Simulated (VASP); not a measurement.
# LiNbO3 (Cc) in VASP: a series of runs

The runs below take LiNbO3 through single point, with PBE.

All numbers are computed with VASP 6.6.1; they aren't measurements. Logs are shortened: lines on timing, memory, paths and dates and some standing lists are left out, and cuts for length are marked.

### Step 1. The cell of the first run

The structure is monoclinic, space group Cc (No. 9). Conventional cell: a = 9.047 Å, b = 5.223 Å, c = 5.499 Å, α = 90.00°, β = 123.26°, γ = 90.00°. Within 2.5 Å of Li (site symmetry 1) lie 3 O at 1.85 to 2.13 Å. Within 2.4 Å of Nb (site symmetry 1) lie 6 O at 1.82 to 2.18 Å. Within 2.7 Å of O (site symmetry 1) lie 1 Li at 1.85 Å and 2 Nb at 1.97 to 2.15 Å and 2 O at 2.54 to 2.61 Å. O (site symmetry 1) has 2 Nb at 1.82 to 2.18 Å and 3 Li at 2.00 to 2.90 Å and 5 O at 2.49 to 2.88 Å within 2.9 Å. O (site symmetry 1) has 2 Nb at 1.85 to 2.03 Å and 1 Li at 2.13 Å and 1 O at 2.49 Å within 2.5 Å.

### Step 2. Single point, PBE (atoms displaced along a vibrational mode)

The input, INCAR:

```
ALGO = Normal
EDIFF = 1E-7
ENCUT = 520
GGA = PE
ISIF = 2
ISMEAR = 0
LASPH = True
LCHARG = False
LREAL = False
LWAVE = False
NBANDS = 45
NELM = 100
PREC = Accurate
SIGMA = 0.05
```

The input, KPOINTS:

```
k-points
0
Gamma
  6 6 6
```

The input, POSCAR:

```
LiNbO3
1.0
    2.6115578418      1.5077836230      4.5982666595
   -2.6115578418      1.5077836230      4.5982666595
    0.0000000000     -3.0155672459      4.5982666595
Li Nb O
2 2 6
Direct
    0.2506136109      0.2496931945      0.2496931945
    0.7506136109      0.7496931945      0.7496931945
    0.0022354787     -0.0050294039      0.0027939252
    0.5022354787      0.5027939252      0.4949705961
    0.1165748789      0.4081687616      0.7428230707
    0.7643538586      0.1056319777      0.3448807413
    0.3558236425      0.7428230707      0.1689199980
    0.8558236425      0.6689199980      0.2428230707
    0.2643538586      0.8448807413      0.6056319777
    0.6165748789      0.2428230707      0.9081687616
```

Potentials or basis: VASP PAW PBE potentials, release 64 (Li_sv, Nb_sv, O).

Run with:

```console
> cat potpaw_PBE.64/Li_sv/POTCAR potpaw_PBE.64/Nb_sv/POTCAR potpaw_PBE.64/O/POTCAR > POTCAR
> mpirun -np 1 vasp_std > vasp.out
```

OUTCAR:

```text
EDIFF = 1E-7
   ENCUT = 520
   GGA = PE
   ISIF = 2
   ISMEAR = 0
   LASPH = True
   LREAL = False
   NELM = 100
   PREC = Accurate

 ion  position               nearest neighbor table
   1  0.251  0.250  0.250-  10 1.85   9 2.00   8 2.13
   2  0.751  0.750  0.750-   5 1.85   6 2.00   7 2.13
   3  0.002  0.995  0.003-   6 1.82   8 1.85  10 1.97   7 2.03   5 2.15   9 2.18
   4  0.502  0.503  0.495-   9 1.82   7 1.85   5 1.97   8 2.03  10 2.15   6 2.18
   5  0.117  0.408  0.743-   2 1.85   4 1.97   3 2.15
   6  0.764  0.106  0.345-   3 1.82   2 2.00   4 2.18
   7  0.356  0.743  0.169-   4 1.85   3 2.03   2 2.13
   8  0.856  0.669  0.243-   3 1.85   4 2.03   1 2.13
   9  0.264  0.845  0.606-   4 1.82   1 2.00   3 2.18
  10  0.617  0.243  0.908-   1 1.85   3 1.97   4 2.15

  LATTYP: Found a trigonal (rhomboedric) cell.
 ALAT       =     5.4988818942
 COS(alpha) =     0.5488920195

  Lattice vectors:

 A1 = (   2.6115578418,   1.5077836230,   4.5982666595)
 A2 = (  -2.6115578418,   1.5077836230,   4.5982666595)
 A3 = (   0.0000000000,  -3.0155672459,   4.5982666595)

Analysis of symmetry for initial positions (statically):
=====================================================================
 Subroutine PRICEL returns:
 Original cell was already a primitive cell.

 Routine SETGRP: Setting up the symmetry group for a
 trigonal (rhombohedral) supercell.

 Subroutine GETGRP returns: Found  2 space group operations
 (whereof  1 operations were pure point group operations)
 out of a pool of 12 trial point group operations.

The static configuration has the point symmetry C_1 .
 The point group associated with its full space group is C_1h.

Analysis of symmetry for dynamics (positions and initial velocities):
=====================================================================
 Subroutine PRICEL returns:
 Original cell was already a primitive cell.

 Routine SETGRP: Setting up the symmetry group for a
 trigonal (rhombohedral) supercell.

 Subroutine GETGRP returns: Found  2 space group operations
 (whereof  1 operations were pure point group operations)
 out of a pool of 12 trial point group operations.

The dynamic configuration has the point symmetry C_1 .
 The point group associated with its full space group is C_1h.

 Subroutine INISYM returns: Found  2 space group operations
[... 118 lines left out ...]
   NFREE  =      0    steps in history (QN), initial steepest desc. (CG)
   ISIF   =      2    stress and relaxation
   ISYM   =      2    0-nonsym 1-usesym 2-fastsym
   POTIM  = 0.5000    time-step for ionic-motion
   TEBEG  =    0.0;   TEEND  =   0.0 temperature during run
   PSTRESS=    0.0 pullay stress
   NELECT =      68.0000    total number of electrons
   NUPDOWN=      -1.0000    fix difference up-down
   EMIN   =  10.00;   EMAX   =-10.00  energy-range for DOS
   EFERMI =   0.00;   METHOD = LEGACY
   ISMEAR =     0;   SIGMA  =   0.05  broadening in eV -4-tet -1-fermi 0-gaus
   EFERMI_NEDOS =   21; number of points for ismear=-14 and -15
   IALGO  =     38    algorithm
   IMIX   =      4    mixing-type and parameters
     AMIX     =   0.40;   BMIX     =  1.00
     AMIX_MAG =   1.60;   BMIX_MAG =  1.00
  volume/ion in A,a.u.               =      10.86        73.31
  Fermi-wavevector in a.u.,A,eV,Ry     =   1.400393  2.646358 26.682374  1.961099
  Thomas-Fermi vector in A             =   2.523357
   LORBIT       =      0    0 simple, 1 ext, 2 COOP (PROOUT), +10 PAW based schemes
   GGA     = PE    functional components
   LHFCALC =     F    Hartree Fock is set to
   AEXX    =    0.0000 exact exchange contribution
   IVDW    =     0    specifies the selected vdW correction
   LEPSILON=     F    determine dielectric tensor
   LRPA    =     F    only Hartree local field effects (RPA)
 non-spin polarized calculation
 Gauss-broadening in eV      SIGMA  =   0.05
  energy-cutoff  :      520.00
  volume of cell :      108.64
 maximum number of plane-waves:      2952
 NGX is ok and might be reduce to    42
   NGX = 21   NGY = 21   NGZ = 21

 number of electron      67.9999984 magnetization

 Free energy of the ion-electron system (eV)
  ---------------------------------------------------
  ext. energy  EPLUGINS =         0.00000000
  ---------------------------------------------------
  free energy    TOTEN  =       -78.19143125 eV

  energy without entropy =      -78.19143125  energy(sigma->0) =      -78.19143125

 E-fermi :   4.0376     XC(G=0): -10.6548

 val. band max:        3.7413132991   @ k =  -0.1667   0.1667   0.0000
 cond. band min:       6.3315725998   @ k =  -0.0000   0.5000   0.5000
 fundamental gap:      2.5902593007
 Fermi energy:         4.0376465227

 k-point     1 :       0.0000    0.0000    0.0000
  band No.  band energies     occupation
      1     -50.8014      2.00000
      2     -50.7871      2.00000
      3     -39.3994      2.00000
      4     -39.3977      2.00000
      5     -27.1932      2.00000
      6     -27.0989      2.00000
[... 1141 lines left out ...]
     44      13.2679      0.00000
     45      13.6394      0.00000

 [... further k-points ...]

------------------------ aborting loop because EDIFF is reached ----------------------------------------

  FORCE on cell =-STRESS in cart. coord.  units (eV):
  Direction    XX          YY          ZZ          XY          YZ          ZX
  --------------------------------------------------------------------------------------
  -------------------------------------------------------------------------------------
  Total        4.5345707      4.8821395      6.0931752     -0.3010035     -1.2022204     -2.0823068
  in kB       66.8748286     72.0006962     89.8607774     -4.4391316    -17.7300755    -30.7093923
  external PRESSURE =      76.2454341 kB  Pullay stress =       0.0000000 kB

 VOLUME and BASIS-vectors are now :
 -----------------------------------------------------------------------------
  energy-cutoff  :      520.00
  volume of cell :      108.64
      direct lattice vectors                 reciprocal lattice vectors
     2.611557842  1.507783623  4.598266660     0.191456606  0.110537523  0.072491084
    -2.611557842  1.507783623  4.598266660    -0.191456606  0.110537523  0.072491084
     0.000000000 -3.015567246  4.598266660     0.000000000 -0.221075046  0.072491084

 POSITION                                       TOTAL-FORCE (eV/Angst)
 -----------------------------------------------------------------------------------
      0.00240      0.00139      3.44870        -0.071360     -0.075622     -0.013585
      0.00240      0.00139     10.34610        -0.101170     -0.023988     -0.013585
     -2.59259      1.49515      4.59827        -1.055336      1.870860     -0.108192
     -0.00146      0.02275      6.89740         1.092544     -1.849377     -0.108192
     -0.76151     -1.44883      5.82861         1.779608     -0.921447     -1.020698
      1.72029      0.27174      5.58628        -1.681079     -1.666902      2.853083
     -1.01067      1.14713      5.82861         0.000999      2.572218     -1.710607
      0.48811      1.56673      8.12774         2.228105     -1.285244     -1.710607
     -1.51608     -0.15384      7.88541        -2.284119     -0.622407      2.853083
      0.97607     -1.44286      8.12774         0.091808      2.001909     -1.020698
 -----------------------------------------------------------------------------------
    total drift:                                0.000388      0.000224     -0.000163

  FREE ENERGIE OF THE ION-ELECTRON SYSTEM (eV)
  ---------------------------------------------------
  free  energy   TOTEN  =       -78.1914312460 eV

  energy  without entropy=      -78.1914312460  energy(sigma->0) =      -78.19143125
```

It took 5.1 min on 1 thread of Intel Xeon 6975P-C (Granite Rapids), shared host; peak memory 0.41 GiB.

What came out:

- Free energy: -78.1914 eV
- Largest force: 3.707 eV/Å
- Band gap on the k mesh: 2.59 eV (least direct gap 2.73 eV)

Forces on the atoms (eV/Å):
```
Li  -0.071 -0.076 -0.014
Li  -0.101 -0.024 -0.014
Nb  -1.055  1.871 -0.108
Nb   1.093 -1.849 -0.108
O    1.780 -0.921 -1.021
O   -1.681 -1.667  2.853
O    0.001  2.572 -1.711
O    2.228 -1.285 -1.711
O   -2.284 -0.622  2.853
O    0.092  2.002 -1.021
```

Caveat: the cell differs from its parent crystal (atoms displaced along a vibrational mode); the cutoff is under 1.25 times the usual one of these potentials, so pressure, stress and relaxed cells hold a basis-set (Pulay) error; forces of over 1 eV/Å act on the atoms, so gaps and moduli don't describe the material at rest. A k mesh can miss the band edges.

### Step 3. Single point, PBE (atoms displaced along a vibrational mode)

The input, INCAR:

```
SYSTEM = LiNbO3
PREC = Accurate
ENCUT = 520
EDIFF = 1E-7
ISMEAR = 0
SIGMA = 0.05
LREAL = .FALSE.
LASPH = .TRUE.
NELM = 80
ALGO = Normal
ISIF = 2
LWAVE = .FALSE.
LCHARG = .FALSE.
GGA = PE
NBANDS = 45
```

The input, KPOINTS:

```
regular mesh
0
G
  6 6 6
  0 0 0
```

The input, POSCAR:

```
LiNbO3
1.0
    2.6115578418      1.5077836230      4.5982666595
   -2.6115578418      1.5077836230      4.5982666595
    0.0000000000     -3.0155672459      4.5982666595
Li Nb O
2 2 6
Direct
    0.2495397918      0.2502301041      0.2502301041
    0.7495397918      0.7502301041      0.7502301041
   -0.0016766090      0.0037720529     -0.0020954439
    0.4983233910      0.4979045561      0.5037720529
    0.1407261727      0.3407160969      0.7553826970
    0.7392346060      0.1489333486      0.3881821122
    0.3799749363      0.7553826970      0.1014673333
    0.8799749363      0.6014673333      0.2553826970
    0.2392346060      0.8881821122      0.6489333486
    0.6407261727      0.2553826970      0.8407160969
```

Potentials or basis: VASP PAW PBE potentials, release 64 (Li_sv, Nb_sv, O).

Run with:

```console
> cat potpaw_PBE.64/Li_sv/POTCAR potpaw_PBE.64/Nb_sv/POTCAR potpaw_PBE.64/O/POTCAR > POTCAR
> mpirun -np 1 vasp_std > vasp.out
```

OUTCAR:

```text
SYSTEM = LiNbO3
   PREC = Accurate
   ENCUT = 520
   EDIFF = 1E-7
   ISMEAR = 0
   LREAL = .FALSE.
   LASPH = .TRUE.
   NELM = 80
   ISIF = 2
   GGA = PE

 ion  position               nearest neighbor table
   1  0.250  0.250  0.250-   8 1.88   9 1.99  10 2.09
   2  0.750  0.750  0.750-   7 1.88   6 1.99   5 2.09
   3  0.998  0.004  0.998-   9 1.86   5 1.89   7 1.98  10 2.02   8 2.11   6 2.13
   4  0.498  0.498  0.504-   6 1.86  10 1.89   8 1.98   5 2.02   7 2.11   9 2.13
   5  0.141  0.341  0.755-   3 1.89   4 2.02   2 2.09
[... 1377 lines left out ...]
  in kB       35.2441977     38.7658564     49.0483959     -3.0498459    -10.0088316    -17.3358049
  external PRESSURE =      41.0194833 kB  Pullay stress =       0.0000000 kB

 VOLUME and BASIS-vectors are now :
 -----------------------------------------------------------------------------
  energy-cutoff  :      520.00
  volume of cell :      108.64
      direct lattice vectors                 reciprocal lattice vectors
     2.611557842  1.507783623  4.598266660     0.191456606  0.110537523  0.072491084
    -2.611557842  1.507783623  4.598266660    -0.191456606  0.110537523  0.072491084
     0.000000000 -3.015567246  4.598266660     0.000000000 -0.221075046  0.072491084

 POSITION                                       TOTAL-FORCE (eV/Angst)
 -----------------------------------------------------------------------------------
     -0.00180     -0.00104      3.44870         0.054357      0.013917      0.005611
     -0.00180     -0.00104     10.34610         0.039231      0.040116      0.005611
      2.59733     -1.49831      9.19653         0.955158     -1.132088      0.048357
      0.00109     -0.01706      6.89740        -0.502838      1.393235      0.048357
     -0.52229     -1.55200      5.68725        -1.604560      0.838812      1.141584
      1.54161      0.16858      5.86900         1.475953      0.481921     -1.964613
     -0.98040      1.40589      5.68725        -0.125426     -1.511093      0.769060
      0.72734      1.46357      7.98638        -1.371358      0.646924      0.769060
     -1.69476     -0.25700      8.16813         1.155332      1.037252     -1.964613
      1.00635     -1.18410      7.98638        -0.075848     -1.808995      1.141584
 -----------------------------------------------------------------------------------
    total drift:                                0.000071      0.000041      0.000213

  FREE ENERGIE OF THE ION-ELECTRON SYSTEM (eV)
  ---------------------------------------------------
  free  energy   TOTEN  =       -78.9010443954 eV

  energy  without entropy=      -78.9010443954  energy(sigma->0) =      -78.90104440
```

stdout:

```text
POSCAR found type information on POSCAR LiNbO
 POSCAR found :  3 types and      10 ions
 scaLAPACK will be used
 LDA part: xc-table for (Slater+PW92), standard interpolation
 POSCAR, INCAR and KPOINTS ok, starting setup
 FFT: planning ... GRIDC
 FFT: planning ... GRID_SOFT
 FFT: planning ... GRID
 WAVECAR not read
 entering main loop
```

Wall time 5.1 min (1 thread of Intel Xeon 6975P-C (Granite Rapids), shared host); peak memory 0.42 GiB.

What came out:

```
Free energy            : -78.9010 eV
Largest force          : 2.504 eV/Å
Band gap on the k mesh : 2.55 eV (least direct gap 2.71 eV)
```

Forces in eV/Å, atoms in the order of the input:
```
Li   0.054  0.014  0.006
Li   0.039  0.040  0.006
Nb   0.955 -1.132  0.048
Nb  -0.503  1.393  0.048
O   -1.605  0.839  1.142
O    1.476  0.482 -1.965
O   -0.125 -1.511  0.769
O   -1.371  0.647  0.769
O    1.155  1.037 -1.965
O   -0.076 -1.809  1.142
```

Caveat: the cell differs from its parent crystal (atoms displaced along a vibrational mode); the cutoff is under 1.25 times the usual one of these potentials, so pressure, stress and relaxed cells hold a basis-set (Pulay) error; forces of over 1 eV/Å act on the atoms, so gaps and moduli don't describe the material at rest.
